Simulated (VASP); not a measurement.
# Ta2O5 (P1) in VASP: single point with PBEsol

Aim: the single point of Ta2O5 with PBEsol.

All numbers are computed with VASP 6.6.1; they aren't measurements. Logs are shortened: lines on timing, memory, paths and dates and some standing lists are left out, and cuts for length are marked.

**1. The cell of the first run**

The typed cell holds 7 atoms: a = 3.901 Å, b = 3.901 Å, c = 5.749 Å, α = 110.49°, β = 110.49°, γ = 81.18°.

**2. Single point, PBEsol**

INCAR

```
PREC = Accurate
ENCUT = 520
EDIFF = 1E-6
ISMEAR = 0
SIGMA = 0.05
LREAL = False
LASPH = True
NELM = 80
ALGO = Normal
ISIF = 2
LWAVE = False
LCHARG = False
GGA = PS
NBANDS = 35
```

KPOINTS

```
Automatic mesh
0
Gamma
  8 8 6
```

POSCAR

```
Ta2O5
1.0
    2.9621467559     -2.5380406594      0.0166874682
    2.9621467559      2.5380406594      0.0166874682
   -2.6788125954      0.0000000000      5.0872750641
Ta O
2 5
Direct
    0.2312115468      0.1509661098      0.2922341406
    0.8490338902      0.7687884532      0.7077658594
    0.6355572579      0.2265259533      0.6464551574
    0.2436396086      0.1143150646      0.9512861802
    0.2747652028      0.7299697742      0.4949718825
    0.8904199124      0.7610953684      0.0386575848
    0.7782090237      0.3691777191      0.3434886076
```

Potentials or basis: VASP PAW PBE potentials, release 64 (Ta_pv, O).

Run with:

```bash
$ cat potpaw_PBE.64/Ta_pv/POTCAR potpaw_PBE.64/O/POTCAR > POTCAR
$ mpirun -np 1 vasp_std > vasp.out
```

OUTCAR:

```text
PREC = Accurate
   ENCUT = 520
   EDIFF = 1E-6
   ISMEAR = 0
   LREAL = False
   LASPH = True
   NELM = 80
   ISIF = 2
   GGA = PS

 ion  position               nearest neighbor table
   1  0.231  0.151  0.292-   7 1.91   4 1.93   6 1.98   3 2.05   5 2.15   5 2.28   7 2.30   2 3.07
                             2 3.32   2 3.33   2 3.33
   2  0.849  0.769  0.708-   6 1.86   3 1.95   4 1.99   7 2.08   5 2.14   3 2.26   5 2.34   1 3.07
                             1 3.32   1 3.33   1 3.33
   3  0.636  0.227  0.646-   2 1.95   1 2.05   2 2.26
   4  0.244  0.114  0.951-   1 1.93   2 1.99
   5  0.275  0.730  0.495-   2 2.14   1 2.15   1 2.28   2 2.34
   6  0.890  0.761  0.039-   2 1.86   1 1.98
   7  0.778  0.369  0.343-   1 1.91   2 2.08   1 2.30

  LATTYP: Found a base centered monoclinic cell.
 ALAT       =     5.9243875211
 B/A-ratio  =     0.8568111557
 C/A-ratio  =     0.9704749920
 COS(beta)  =    -0.4609313626

  Lattice vectors:

 A1 = (   2.9621467559,  -2.5380406594,   0.0166874682)
 A2 = (   2.9621467559,   2.5380406594,   0.0166874682)
 A3 = (  -2.6788125954,   0.0000000000,   5.0872750641)

Analysis of symmetry for initial positions (statically):
=====================================================================
 Subroutine PRICEL returns:
 Original cell was already a primitive cell.

 Routine SETGRP: Setting up the symmetry group for a
 base centered monoclinic supercell.

 Subroutine GETGRP returns: Found  1 space group operations
 (whereof  1 operations were pure point group operations)
 out of a pool of  4 trial point group operations.

The static configuration has the point symmetry C_1 .

Analysis of symmetry for dynamics (positions and initial velocities):
=====================================================================
 Subroutine PRICEL returns:
 Original cell was already a primitive cell.

 Routine SETGRP: Setting up the symmetry group for a
 base centered monoclinic supercell.

 Subroutine GETGRP returns: Found  1 space group operations
 (whereof  1 operations were pure point group operations)
 out of a pool of  4 trial point group operations.

The dynamic configuration has the point symmetry C_1 .

 Subroutine INISYM returns: Found  1 space group operations
 (whereof  1 operations are pure point group operations),
 and found     1 'primitive' translations

----------------------------------------------------------------------------------------

                                     Primitive cell

  volume of cell :      76.7197

  direct lattice vectors                    reciprocal lattice vectors
     2.962146756 -2.538040659  0.016687468     0.168297248 -0.197002360  0.088620486
     2.962146756  2.538040659  0.016687468     0.168297248  0.197002360  0.088620486
    -2.678812595  0.000000000  5.087275064    -0.001104110  0.000000000  0.195987495

  length of vectors
     3.900800208  3.900800208  5.749469932     0.273838427  0.273838427  0.195990605

  position of ions in fractional coordinates (direct lattice)
     0.231211547  0.150966110  0.292234141
     0.849033890  0.768788453  0.707765859
     0.635557258  0.226525953  0.646455157
     0.243639609  0.114315065  0.951286180
     0.274765203  0.729969774  0.494971883
     0.890419912  0.761095368  0.038657585
     0.778209024  0.369177719  0.343488608

  ion indices of the primitive-cell ions
   primitive index   ion index
                 1           1
                 2           2
                 3           3
                 4           4
                 5           5
                 6           6
                 7           7

----------------------------------------------------------------------------------------

 KPOINTS: Automatic mesh

Automatic generation of k-mesh.
 Grid dimensions read from file:
 generate k-points for:    8    8    6

 Generating k-lattice:

  Cartesian coordinates                     Fractional coordinates (reciprocal lattice)
     0.021037156 -0.024625295  0.011077561     0.125000000  0.000000000 -0.000000000
     0.021037156  0.024625295  0.011077561     0.000000000  0.125000000 -0.000000000
    -0.000184018  0.000000000  0.032664583     0.000000000  0.000000000  0.166666667

  Length of vectors
     0.034229803  0.034229803  0.032665101

  Shift w.r.t. Gamma in fractional coordinates (k-lattice)
     0.000000000  0.000000000  0.000000000

 Subroutine IBZKPT returns following result:
 ===========================================

 Found    196 irreducible k-points:

 Following reciprocal coordinates:
            Coordinates               Weight
  0.000000  0.000000  0.000000      1.000000
  0.125000  0.000000  0.000000      2.000000
 -0.000000 -0.125000  0.000000      2.000000
  0.250000  0.000000  0.000000      2.000000
 -0.000000 -0.250000  0.000000      2.000000
  0.375000  0.000000  0.000000      2.000000
[... 16 lines left out ...]
  0.375000  0.250000 -0.000000      2.000000
 -0.250000 -0.375000  0.000000      2.000000
 [... further k-points ...]
   k-points           NKPTS =    196   k-points in BZ     NKDIM =    196   number of bands    NBANDS=     35
   number of dos      NEDOS =    301   number of ions     NIONS =      7
   total plane-waves  NPLWV =  43200
   dimension x,y,z NGX =    30 NGY =   30 NGZ =   48
   dimension x,y,z NGXF=    60 NGYF=   60 NGZF=   96
   ions per type =               2   5
   NGX,Y,Z   is equivalent  to a cutoff of  12.79, 12.79, 13.88 a.u.
   NGXF,Y,Z  is equivalent  to a cutoff of  25.57, 25.57, 27.76 a.u.
 SYSTEM =  unknown system
   PREC   = accura    normal or accurate (medium, high low for compatibility)
   ISTART =      0    job   : 0-new  1-cont  2-samecut
   ICHARG =      2    charge: 1-file 2-atom 10-const
   ISPIN  =      1    spin polarized calculation?
   LNONCOLLINEAR =      F non collinear calculations
   LSORBIT =      F    spin-orbit coupling
   LASPH  =      T    aspherical Exc in radial PAW
   ENCUT  =  520.0 eV  38.22 Ry    6.18 a.u.   7.25  7.25 10.69*2*pi/ulx,y,z
   NELM   =     80;   NELMIN=  2; NELMDL= -5     # of ELM steps
   EDIFF  = 0.1E-05   stopping-criterion for ELM
   LREAL  =      F    real-space projection
   EDIFFG = 0.1E-04   stopping-criterion for IOM
   NSW    =      0    number of steps for IOM
   IBRION =     -1    ionic relax: 0-MD 1-quasi-New 2-CG
   NFREE  =      0    steps in history (QN), initial steepest desc. (CG)
   ISIF   =      2    stress and relaxation
   ISYM   =      2    0-nonsym 1-usesym 2-fastsym
   POTIM  = 0.5000    time-step for ionic-motion
   TEBEG  =    0.0;   TEEND  =   0.0 temperature during run
   PSTRESS=    0.0 pullay stress
   NELECT =      52.0000    total number of electrons
   NUPDOWN=      -1.0000    fix difference up-down
   EMIN   =  10.00;   EMAX   =-10.00  energy-range for DOS
   EFERMI =   0.00;   METHOD = LEGACY
   ISMEAR =     0;   SIGMA  =   0.05  broadening in eV -4-tet -1-fermi 0-gaus
   EFERMI_NEDOS =   21; number of points for ismear=-14 and -15
   IALGO  =     38    algorithm
   IMIX   =      4    mixing-type and parameters
     AMIX     =   0.40;   BMIX     =  1.00
     AMIX_MAG =   1.60;   BMIX_MAG =  1.00
  volume/ion in A,a.u.               =      10.96        73.96
  Fermi-wavevector in a.u.,A,eV,Ry     =   1.438049  2.717519 28.136643  2.067985
  Thomas-Fermi vector in A             =   2.557059
   LORBIT       =      0    0 simple, 1 ext, 2 COOP (PROOUT), +10 PAW based schemes
   GGA     = PS    functional components
   LHFCALC =     F    Hartree Fock is set to
   AEXX    =    0.0000 exact exchange contribution
   IVDW    =     0    specifies the selected vdW correction
   LEPSILON=     F    determine dielectric tensor
   LRPA    =     F    only Hartree local field effects (RPA)
 non-spin polarized calculation
 Gauss-broadening in eV      SIGMA  =   0.05
  energy-cutoff  :      520.00
  volume of cell :       76.72
 maximum number of plane-waves:      2084
 NGX is ok and might be reduce to    30
   NGX = 15   NGY = 15   NGZ = 21

 number of electron      52.0000007 magnetization

 Free energy of the ion-electron system (eV)
  ---------------------------------------------------
  ext. energy  EPLUGINS =         0.00000000
  ---------------------------------------------------
  free energy    TOTEN  =       -68.57813301 eV

  energy without entropy =      -68.57813301  energy(sigma->0) =      -68.57813301

 E-fermi :   3.5422     XC(G=0): -11.7900

 val. band max:        3.2951204017   @ k =   0.0000   0.0000   0.0000
 cond. band min:       5.6132844907   @ k =   0.5000   0.0000   0.0000
 fundamental gap:      2.3181640890
 Fermi energy:         3.5422252715

 k-point     1 :       0.0000    0.0000    0.0000
  band No.  band energies     occupation
      1     -31.6354      2.00000
      2     -31.4577      2.00000
      3     -31.3170      2.00000
      4     -31.2659      2.00000
      5     -31.2327      2.00000
      6     -31.0632      2.00000
[... 27 lines left out ...]
     34       9.7034      0.00000
     35      10.7933      0.00000

 k-point     2 :       0.1250    0.0000    0.0000
  band No.  band energies     occupation
      1     -31.6260      2.00000
      2     -31.4597      2.00000
      3     -31.3243      2.00000
      4     -31.2737      2.00000
      5     -31.2299      2.00000
      6     -31.0752      2.00000
[... 27 lines left out ...]
     34       9.7806      0.00000
     35      10.7156      0.00000

 k-point     3 :      -0.0000   -0.1250    0.0000
  band No.  band energies     occupation
      1     -31.6257      2.00000
      2     -31.4611      2.00000
      3     -31.3224      2.00000
      4     -31.2727      2.00000
      5     -31.2318      2.00000
      6     -31.0758      2.00000
[... 27 lines left out ...]
     34       9.8216      0.00000
     35      10.6248      0.00000
[... 723 lines left out ...]
 k-point    23 :       0.3750    0.2500   -0.0000
  band No.  band energies     occupation
      1     -31.5539      2.00000
      2     -31.4880      2.00000
      3     -31.3623      2.00000
      4     -31.3146      2.00000
      5     -31.2611      2.00000
      6     -31.1427      2.00000
[... 27 lines left out ...]
     34       9.8167      0.00000
     35      10.3229      0.00000

 k-point    24 :      -0.2500   -0.3750    0.0000
  band No.  band energies     occupation
      1     -31.5448      2.00000
      2     -31.5020      2.00000
      3     -31.3531      2.00000
      4     -31.3205      2.00000
      5     -31.2575      2.00000
      6     -31.1461      2.00000
[... 27 lines left out ...]
     34       9.7490      0.00000
     35      10.4524      0.00000

 [... further k-points ...]

------------------------ aborting loop because EDIFF is reached ----------------------------------------

  FORCE on cell =-STRESS in cart. coord.  units (eV):
  Direction    XX          YY          ZZ          XY          YZ          ZX
  --------------------------------------------------------------------------------------
  -------------------------------------------------------------------------------------
  Total        0.5969521      0.4240962      1.2157724     -0.2379450      0.0893476     -0.0102541
  in kB       12.4664636      8.8566235     25.3896129     -4.9691294      1.8658928     -0.2141414
  external PRESSURE =      15.5709000 kB  Pullay stress =       0.0000000 kB

 VOLUME and BASIS-vectors are now :
 -----------------------------------------------------------------------------
  energy-cutoff  :      520.00
  volume of cell :       76.72
      direct lattice vectors                 reciprocal lattice vectors
     2.962146756 -2.538040659  0.016687468     0.168297248 -0.197002360  0.088620486
     2.962146756  2.538040659  0.016687468     0.168297248  0.197002360  0.088620486
    -2.678812595  0.000000000  5.087275064    -0.001104110  0.000000000  0.195987495

 POSITION                                       TOTAL-FORCE (eV/Angst)
 -----------------------------------------------------------------------------------
      0.34923     -0.20367      1.49305         0.570309     -0.183199     -0.418260
      2.89626     -0.20367      3.62760         0.575338      0.061538     -0.781732
      0.82188     -1.03814      3.30308        -0.072073      0.023432      0.189259
     -1.48800     -0.32823      4.84543        -0.282454      0.019328      0.297300
      1.65024      1.15533      2.53482         0.028576      0.023535      0.004591
      4.78847     -0.32823      0.22422        -0.643143     -0.056849      0.595480
      2.47859     -1.03814      1.76657        -0.176553      0.112214      0.113363
 -----------------------------------------------------------------------------------
    total drift:                               -0.000537     -0.000955     -0.000249

  FREE ENERGIE OF THE ION-ELECTRON SYSTEM (eV)
  ---------------------------------------------------
  free  energy   TOTEN  =       -68.5781330134 eV

  energy  without entropy=      -68.5781330134  energy(sigma->0) =      -68.57813301
```

Run time: 11 min. Hardware: 1 thread of Intel Xeon 8259CL, shared host; peak memory 0.5 GiB.

Results:

- Free energy: -68.5781 eV
- Pressure: 1.6 GPa
- Largest force: 0.973 eV/Å
- Band gap on the k mesh: 2.32 eV (least direct gap 2.85 eV)

Forces in eV/Å, atoms in the order of the input:
```
Ta   0.570 -0.183 -0.418
Ta   0.575  0.062 -0.782
O   -0.072  0.023  0.189
O   -0.282  0.019  0.297
O    0.029  0.024  0.005
O   -0.643 -0.057  0.595
O   -0.177  0.112  0.113
```

Stress tensor (GPa, compression positive):
```
 1.25 -0.50 -0.02
-0.50  0.89  0.19
-0.02  0.19  2.54
```

Levels at points of the mesh, in eV from the valence-band top:
```
           k point  band 22  band 23  band 24  band 25  band 26  band 27  band 28  band 29  band 30  band 31
(0.00, 0.00, 0.00)    -2.02    -1.81    -1.46    -1.02     0.00     3.45     3.84     4.10     4.48     5.11
(0.50, 0.00, 0.00)    -1.96    -1.54    -0.91    -0.71    -0.56     2.32     3.75     4.19     4.65     5.45
(0.00, 0.50, 0.00)    -2.00    -1.62    -0.92    -0.80    -0.60     2.40     3.88     4.23     4.66     5.40
(0.50, 0.50, 0.00)    -1.89    -1.41    -1.04    -0.25    -0.13     2.82     3.01     4.00     4.77     5.19
(0.00, 0.00, 0.50)    -1.96    -1.89    -1.15    -0.83    -0.69     3.95     4.03     4.21     4.81     5.29
(0.50, 0.00, 0.50)    -1.86    -1.67    -1.14    -1.07    -0.44     3.27     3.64     4.24     4.74     5.14
(0.00, 0.50, 0.50)    -1.84    -1.58    -1.31    -1.06    -0.55     3.31     3.80     4.19     4.88     5.06
(0.50, 0.50, 0.50)    -1.90    -1.68    -0.88    -0.58    -0.04     2.81     3.34     3.60     4.45     5.18
```

Caveat: the cell differs from its parent crystal (all O atoms moved +0.037 Å, as atom 3 towards its neighbour atom 7 (O) at 2.260 Å); the PAW data sets were made with another functional, which shifts forces and pressure a little; spin-orbit coupling is left out, which moves the levels of the heavy elements. A k mesh can miss the band edges.
